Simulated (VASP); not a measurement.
# HfPt in VASP: work function with PBE

Aim: the work function of HfPt with PBE.

All numbers are computed with VASP 6.6.1; they aren't measurements. Logs are shortened: lines on timing, memory, paths and dates and some standing lists are left out, and cuts for length are marked.

### 1 The cell of the first run

The cell holds a slab with vacuum, 12 atoms: a = 3.370 Å, b = 5.428 Å, c = 25.658 Å, α = 90.00°, β = 90.00°, γ = 108.08°.

### 2 Work function, PBE (the (0 0 1) slab of HfPt, cut from the database cell, not relaxed)

INCAR

```
SYSTEM = HfPt
PREC     = Accurate       ! precision mode
ENCUT    = 520            ! plane-wave cutoff, eV
EDIFF    = 1E-6           ! SCF threshold, eV
ISMEAR   = 0              ! smearing method
SIGMA    = 0.05           ! smearing width, eV
LREAL    = .False.        ! projectors in reciprocal space
LASPH    = .True.         ! aspherical terms in the spheres
NELM     = 60             ! most SCF steps
ALGO     = Fast           ! electronic algorithm
ISIF     = 2              ! what is computed and relaxed
LWAVE    = .False.        ! write WAVECAR
LCHARG   = .True.         ! write CHGCAR
LDIPOL   = .True.       
IDIPOL   = 3            
DIPOL    = 0.5 0.5 0.500
GGA      = PE             ! functional
LELF     = .True.         ! ELF
LVHAR    = .True.       
LVACPOTAV= .True.
```

KPOINTS

```
Automatic mesh
0
Gamma
  8 8 1
  0 0 0
```

POSCAR

```
HfPt
1.0
    3.3697090200      0.0000000000      0.0000000000
   -1.6848545100      5.1601461600      0.0000000000
    0.0000000000      0.0000000000     25.6578430000
Hf Pt
6 6
Direct
    0.8576937700      0.7153875400      0.2923082817
    0.1423062300      0.2846124600      0.3753849690
    0.8576937700      0.7153875400      0.4584616563
    0.1423062300      0.2846124600      0.5415383437
    0.8576937700      0.7153875400      0.6246150310
    0.1423062300      0.2846124600      0.7076917183
    0.5931165800      0.1862331600      0.2923082817
    0.4068834200      0.8137668400      0.3753849690
    0.5931165800      0.1862331600      0.4584616563
    0.4068834200      0.8137668400      0.5415383437
    0.5931165800      0.1862331600      0.6246150310
    0.4068834200      0.8137668400      0.7076917183
```

Potentials or basis: VASP PAW PBE potentials, release 64 (Hf_pv, Pt).

The run is started by

```sh
> cat potpaw_PBE.64/Hf_pv/POTCAR potpaw_PBE.64/Pt/POTCAR > POTCAR
> mpirun -np 1 vasp_std > vasp.out
```

OUTCAR:

```text
SYSTEM = HfPt
   PREC = Accurate
   ENCUT = 520
   EDIFF = 1E-6
   ISMEAR = 0
   LREAL = .False.
   LASPH = .True.
   NELM = 60
   ISIF = 2
   GGA = PE

 ion  position               nearest neighbor table
   1  0.858  0.715  0.292-   7 2.73   8 2.76   8 2.76   7 2.96   7 2.96   2 3.51   2 3.51   2 3.63

   2  0.142  0.285  0.375-   8 2.73   7 2.76   9 2.76   7 2.76   9 2.76   8 2.96   8 2.96   3 3.51
                             1 3.51   1 3.51   3 3.51   3 3.63   1 3.63
   3  0.858  0.715  0.458-   9 2.73   8 2.76   8 2.76  10 2.76  10 2.76   9 2.96   9 2.96   2 3.51
                             2 3.51   4 3.51   4 3.51   2 3.63   4 3.63
   4  0.142  0.285  0.542-  10 2.73  11 2.76  11 2.76   9 2.76   9 2.76  10 2.96  10 2.96   5 3.51
                             5 3.51   3 3.51   3 3.51   5 3.63   3 3.63
   5  0.858  0.715  0.625-  11 2.73  12 2.76  10 2.76  12 2.76  10 2.76  11 2.96  11 2.96   4 3.51
                             6 3.51   4 3.51   6 3.51   4 3.63   6 3.63
   6  0.142  0.285  0.708-  12 2.73  11 2.76  11 2.76  12 2.96  12 2.96   5 3.51   5 3.51   5 3.63

   7  0.593  0.186  0.292-   1 2.73   2 2.76   2 2.76   8 2.87   1 2.96   1 2.96
   8  0.407  0.814  0.375-   2 2.73   3 2.76   1 2.76   1 2.76   3 2.76   9 2.87   7 2.87   2 2.96
                             2 2.96
   9  0.593  0.186  0.458-   3 2.73   2 2.76   2 2.76   4 2.76   4 2.76   8 2.87  10 2.87   3 2.96
                             3 2.96
  10  0.407  0.814  0.542-   4 2.73   5 2.76   5 2.76   3 2.76   3 2.76  11 2.87   9 2.87   4 2.96
                             4 2.96
  11  0.593  0.186  0.625-   5 2.73   4 2.76   6 2.76   6 2.76   4 2.76  10 2.87  12 2.87   5 2.96
                             5 2.96
  12  0.407  0.814  0.708-   6 2.73   5 2.76   5 2.76  11 2.87   6 2.96   6 2.96

  LATTYP: Found a base centered orthorhombic cell.
 ALAT       =     3.3697090200
 B/A-ratio  =     3.0626657254
 C/A-ratio  =     7.6142607114

  Lattice vectors:

 A1 = (   1.6848545100,  -5.1601461600,   0.0000000000)
 A2 = (   1.6848545100,   5.1601461600,   0.0000000000)
 A3 = (   0.0000000000,   0.0000000000,  25.6578430000)

Analysis of symmetry for initial positions (statically):
=====================================================================
 Subroutine PRICEL returns:
 Original cell was already a primitive cell.

 Routine SETGRP: Setting up the symmetry group for a
 base centered orthorhombic supercell.

 Subroutine GETGRP returns: Found  4 space group operations
 (whereof  4 operations were pure point group operations)
 out of a pool of  8 trial point group operations.

The static configuration has the point symmetry C_2h.

Analysis of symmetry for dynamics (positions and initial velocities):
=====================================================================
 Subroutine PRICEL returns:
 Original cell was already a primitive cell.

 Routine SETGRP: Setting up the symmetry group for a
 base centered orthorhombic supercell.

 Subroutine GETGRP returns: Found  4 space group operations
 (whereof  4 operations were pure point group operations)
 out of a pool of  8 trial point group operations.

The dynamic configuration has the point symmetry C_2h.

 Subroutine INISYM returns: Found  4 space group operations
 (whereof  4 operations are pure point group operations),
 and found     1 'primitive' translations

----------------------------------------------------------------------------------------

                                     Primitive cell

  volume of cell :     446.1435

  direct lattice vectors                    reciprocal lattice vectors
     3.369709020  0.000000000  0.000000000     0.296761529  0.096896480  0.000000000
    -1.684854510  5.160146160  0.000000000     0.000000000  0.193792960  0.000000000
     0.000000000  0.000000000 25.657843000     0.000000000  0.000000000  0.038974438

  length of vectors
     3.369709020  5.428244939 25.657843000     0.312179969  0.193792960  0.038974438

  position of ions in fractional coordinates (direct lattice)
     0.857693770  0.715387540  0.292308282
     0.142306230  0.284612460  0.375384969
     0.857693770  0.715387540  0.458461656
     0.142306230  0.284612460  0.541538344
     0.857693770  0.715387540  0.624615031
     0.142306230  0.284612460  0.707691718
     0.593116580  0.186233160  0.292308282
     0.406883420  0.813766840  0.375384969
     0.593116580  0.186233160  0.458461656
     0.406883420  0.813766840  0.541538344
     0.593116580  0.186233160  0.624615031
     0.406883420  0.813766840  0.707691718

  ion indices of the primitive-cell ions
   primitive index   ion index
                 1           1
                 2           2
                 3           3
                 4           4
                 5           5
                 6           6
                 7           7
                 8           8
                 9           9
                10          10
                11          11
                12          12

----------------------------------------------------------------------------------------

 KPOINTS: Automatic mesh

Automatic generation of k-mesh.
 Grid dimensions read from file:
 generate k-points for:    8    8    1

 Generating k-lattice:

  Cartesian coordinates                     Fractional coordinates (reciprocal lattice)
     0.037095191  0.012112060  0.000000000     0.125000000  0.000000000  0.000000000
     0.000000000  0.024224120  0.000000000     0.000000000  0.125000000  0.000000000
     0.000000000  0.000000000  0.038974438     0.000000000  0.000000000  1.000000000

  Length of vectors
     0.039022496  0.024224120  0.038974438

  Shift w.r.t. Gamma in fractional coordinates (k-lattice)
     0.000000000  0.000000000  0.000000000

 Subroutine IBZKPT returns following result:
 ===========================================

 Found     21 irreducible k-points:

 Following reciprocal coordinates:
            Coordinates               Weight
  0.000000  0.000000  0.000000      1.000000
  0.125000  0.000000  0.000000      4.000000
  0.250000  0.000000  0.000000      4.000000
  0.375000  0.000000  0.000000      4.000000
  0.500000  0.000000  0.000000      2.000000
  0.000000  0.125000  0.000000      2.000000
[... 13 lines left out ...]
  0.250000  0.375000  0.000000      2.000000
  0.000000  0.500000  0.000000      1.000000
   k-points           NKPTS =     21   k-points in BZ     NKDIM =     21   number of bands    NBANDS=     72
   number of dos      NEDOS =    301   number of ions     NIONS =     12
   total plane-waves  NPLWV = 215040
   dimension x,y,z NGX =    28 NGY =   40 NGZ =  192
   dimension x,y,z NGXF=    56 NGYF=   80 NGZF=  384
   ions per type =               6   6
   NGX,Y,Z   is equivalent  to a cutoff of  13.81, 12.25, 12.44 a.u.
   NGXF,Y,Z  is equivalent  to a cutoff of  27.63, 24.50, 24.88 a.u.
 SYSTEM =  HfPt
   PREC   = accura    normal or accurate (medium, high low for compatibility)
   ISTART =      0    job   : 0-new  1-cont  2-samecut
   ICHARG =      2    charge: 1-file 2-atom 10-const
   ISPIN  =      1    spin polarized calculation?
   LNONCOLLINEAR =      F non collinear calculations
   LSORBIT =      F    spin-orbit coupling
   LASPH  =      T    aspherical Exc in radial PAW
   ENCUT  =  520.0 eV  38.22 Ry    6.18 a.u.   6.27 10.09 47.71*2*pi/ulx,y,z
   NELM   =     60;   NELMIN=  2; NELMDL= -5     # of ELM steps
   EDIFF  = 0.1E-05   stopping-criterion for ELM
   LREAL  =      F    real-space projection
   EDIFFG = 0.1E-04   stopping-criterion for IOM
   NSW    =      0    number of steps for IOM
   IBRION =     -1    ionic relax: 0-MD 1-quasi-New 2-CG
   NFREE  =      0    steps in history (QN), initial steepest desc. (CG)
   ISIF   =      2    stress and relaxation
   ISYM   =      2    0-nonsym 1-usesym 2-fastsym
   POTIM  = 0.5000    time-step for ionic-motion
   TEBEG  =    0.0;   TEEND  =   0.0 temperature during run
   PSTRESS=    0.0 pullay stress
   NELECT =     120.0000    total number of electrons
   NUPDOWN=      -1.0000    fix difference up-down
   EMIN   =  10.00;   EMAX   =-10.00  energy-range for DOS
   EFERMI =   0.00;   METHOD = LEGACY
   ISMEAR =     0;   SIGMA  =   0.05  broadening in eV -4-tet -1-fermi 0-gaus
   EFERMI_NEDOS =   21; number of points for ismear=-14 and -15
   IALGO  =     68    algorithm
   IMIX   =      4    mixing-type and parameters
     AMIX     =   0.40;   BMIX     =  1.00
     AMIX_MAG =   1.60;   BMIX_MAG =  1.00
  volume/ion in A,a.u.               =      37.18       250.89
  Fermi-wavevector in a.u.,A,eV,Ry     =   1.056762  1.996990 15.194242  1.116745
  Thomas-Fermi vector in A             =   2.192009
   LORBIT       =      0    0 simple, 1 ext, 2 COOP (PROOUT), +10 PAW based schemes
   GGA     = PE    functional components
   LHFCALC =     F    Hartree Fock is set to
   AEXX    =    0.0000 exact exchange contribution
   IVDW    =     0    specifies the selected vdW correction
   LEPSILON=     F    determine dielectric tensor
   LRPA    =     F    only Hartree local field effects (RPA)
 non-spin polarized calculation
 RMM-DIIS sequential band-by-band and
 Gauss-broadening in eV      SIGMA  =   0.05
  energy-cutoff  :      520.00
  volume of cell :      446.14
 maximum number of plane-waves:     12057
 NGX is ok and might be reduce to    28
   NGX = 13   NGY = 21   NGZ = 95

 dipolmoment           0.000000      0.000000     -0.000000 electrons x Angstroem

 number of electron     119.9999998 magnetization

 dipolmoment           0.000000      0.000000      0.000000 electrons x Angstroem

 Free energy of the ion-electron system (eV)
  ---------------------------------------------------
  ext. energy  EPLUGINS =         0.00000000
  ---------------------------------------------------
  free energy    TOTEN  =      -105.40268360 eV

  energy without entropy =     -105.39332335  energy(sigma->0) =     -105.39800347

 E-fermi :   1.9138     XC(G=0):  -6.8909

 val. band max:        1.8999778123   @ k =   0.2500   0.0000   0.0000
 cond. band min:       1.9145514010   @ k =   0.3750   0.1250   0.0000
 fundamental gap:      0.0145735887
 Fermi energy:         1.9137633223

 k-point     1 :       0.0000    0.0000    0.0000
  band No.  band energies     occupation
      1     -29.8224      2.00000
      2     -29.8223      2.00000
      3     -29.6015      2.00000
      4     -29.6015      2.00000
      5     -29.5236      2.00000
      6     -29.5236      2.00000
[... 64 lines left out ...]
     71       3.6331      0.00000
     72       3.9074      0.00000

 k-point     2 :       0.1250    0.0000    0.0000
  band No.  band energies     occupation
      1     -29.8193      2.00000
      2     -29.8192      2.00000
      3     -29.5986      2.00000
      4     -29.5986      2.00000
      5     -29.5570      2.00000
      6     -29.5570      2.00000
[... 1417 lines left out ...]
 k-point    21 :       0.0000    0.5000    0.0000
  band No.  band energies     occupation
      1     -29.8252      2.00000
      2     -29.8252      2.00000
      3     -29.6135      2.00000
      4     -29.6134      2.00000
      5     -29.5230      2.00000
      6     -29.5230      2.00000
[... 64 lines left out ...]
     71       4.1128      0.00000
     72       4.4335      0.00000

------------------------ aborting loop because EDIFF is reached ----------------------------------------

  FORCE on cell =-STRESS in cart. coord.  units (eV):
  Direction    XX          YY          ZZ          XY          YZ          ZX
  --------------------------------------------------------------------------------------
  -------------------------------------------------------------------------------------
  Total       -1.0667170     -7.2398877     -1.2054001      0.0000000     -1.5190379      0.0000000
  in kB       -3.8307626    -25.9996717     -4.3287973      0.0000000     -5.4551241      0.0000000
  external PRESSURE =     -11.3864105 kB  Pullay stress =       0.0000000 kB

 VOLUME and BASIS-vectors are now :
 -----------------------------------------------------------------------------
  energy-cutoff  :      520.00
  volume of cell :      446.14
      direct lattice vectors                 reciprocal lattice vectors
     3.369709020  0.000000000  0.000000000     0.296761529  0.096896480  0.000000000
    -1.684854510  5.160146160  0.000000000     0.000000000  0.193792960  0.000000000
     0.000000000  0.000000000 25.657843000     0.000000000  0.000000000  0.038974438

 POSITION                                       TOTAL-FORCE (eV/Angst)
 -----------------------------------------------------------------------------------
      1.68485      3.69150      7.50000         0.000000      0.423126      0.651546
      0.00000      1.46864      9.63157         0.000000     -0.012646     -0.821432
      1.68485      3.69150     11.76314         0.000000     -0.084367      0.023076
      0.00000      1.46864     13.89471        -0.000000      0.084367     -0.023076
      1.68485      3.69150     16.02627        -0.000000      0.012646      0.821432
      0.00000      1.46864     18.15784         0.000000     -0.423126     -0.651546
      1.68485      0.96099      7.50000         0.000000     -0.091422      0.238470
      0.00000      4.19916      9.63157         0.000000     -0.228748     -0.474167
      1.68485      0.96099     11.76314         0.000000     -0.136626     -0.068229
      0.00000      4.19916     13.89471         0.000000      0.136626      0.068229
      1.68485      0.96099     16.02627         0.000000      0.228748      0.474167
      0.00000      4.19916     18.15784         0.000000      0.091422     -0.238470
 -----------------------------------------------------------------------------------
    total drift:                                0.000000      0.000000      0.000000

  FREE ENERGIE OF THE ION-ELECTRON SYSTEM (eV)
  ---------------------------------------------------
  free  energy   TOTEN  =      -105.4026836035 eV

  energy  without entropy=     -105.3933233464  energy(sigma->0) =     -105.39800347

 vacuum level on the upper side and lower side of the slab         6.095         6.095
```

Wall time 39 min (1 thread of Intel Xeon Platinum 8375C at 2.90GHz (Ice Lake), shared host); peak memory 0.8 GiB.

Results:

- Free energy: -105.4027 eV
- Largest force: 0.822 eV/Å
- Band gap on the k mesh: none (metal or under the smearing width)
- Work function of the upper face: 4.18 eV
- Work function of the lower face: 4.18 eV

Forces in eV/Å, atoms in the order of the input:
```
Hf   0.000  0.423  0.652
Hf   0.000 -0.013 -0.821
Hf   0.000 -0.084  0.023
Hf   0.000  0.084 -0.023
Hf   0.000  0.013  0.821
Hf   0.000 -0.423 -0.652
Pt   0.000 -0.091  0.238
Pt   0.000 -0.229 -0.474
Pt   0.000 -0.137 -0.068
Pt   0.000  0.137  0.068
Pt   0.000  0.229  0.474
Pt   0.000  0.091 -0.238
```

Spin-orbit coupling is left out, which matters for the levels of Hf, Pt.
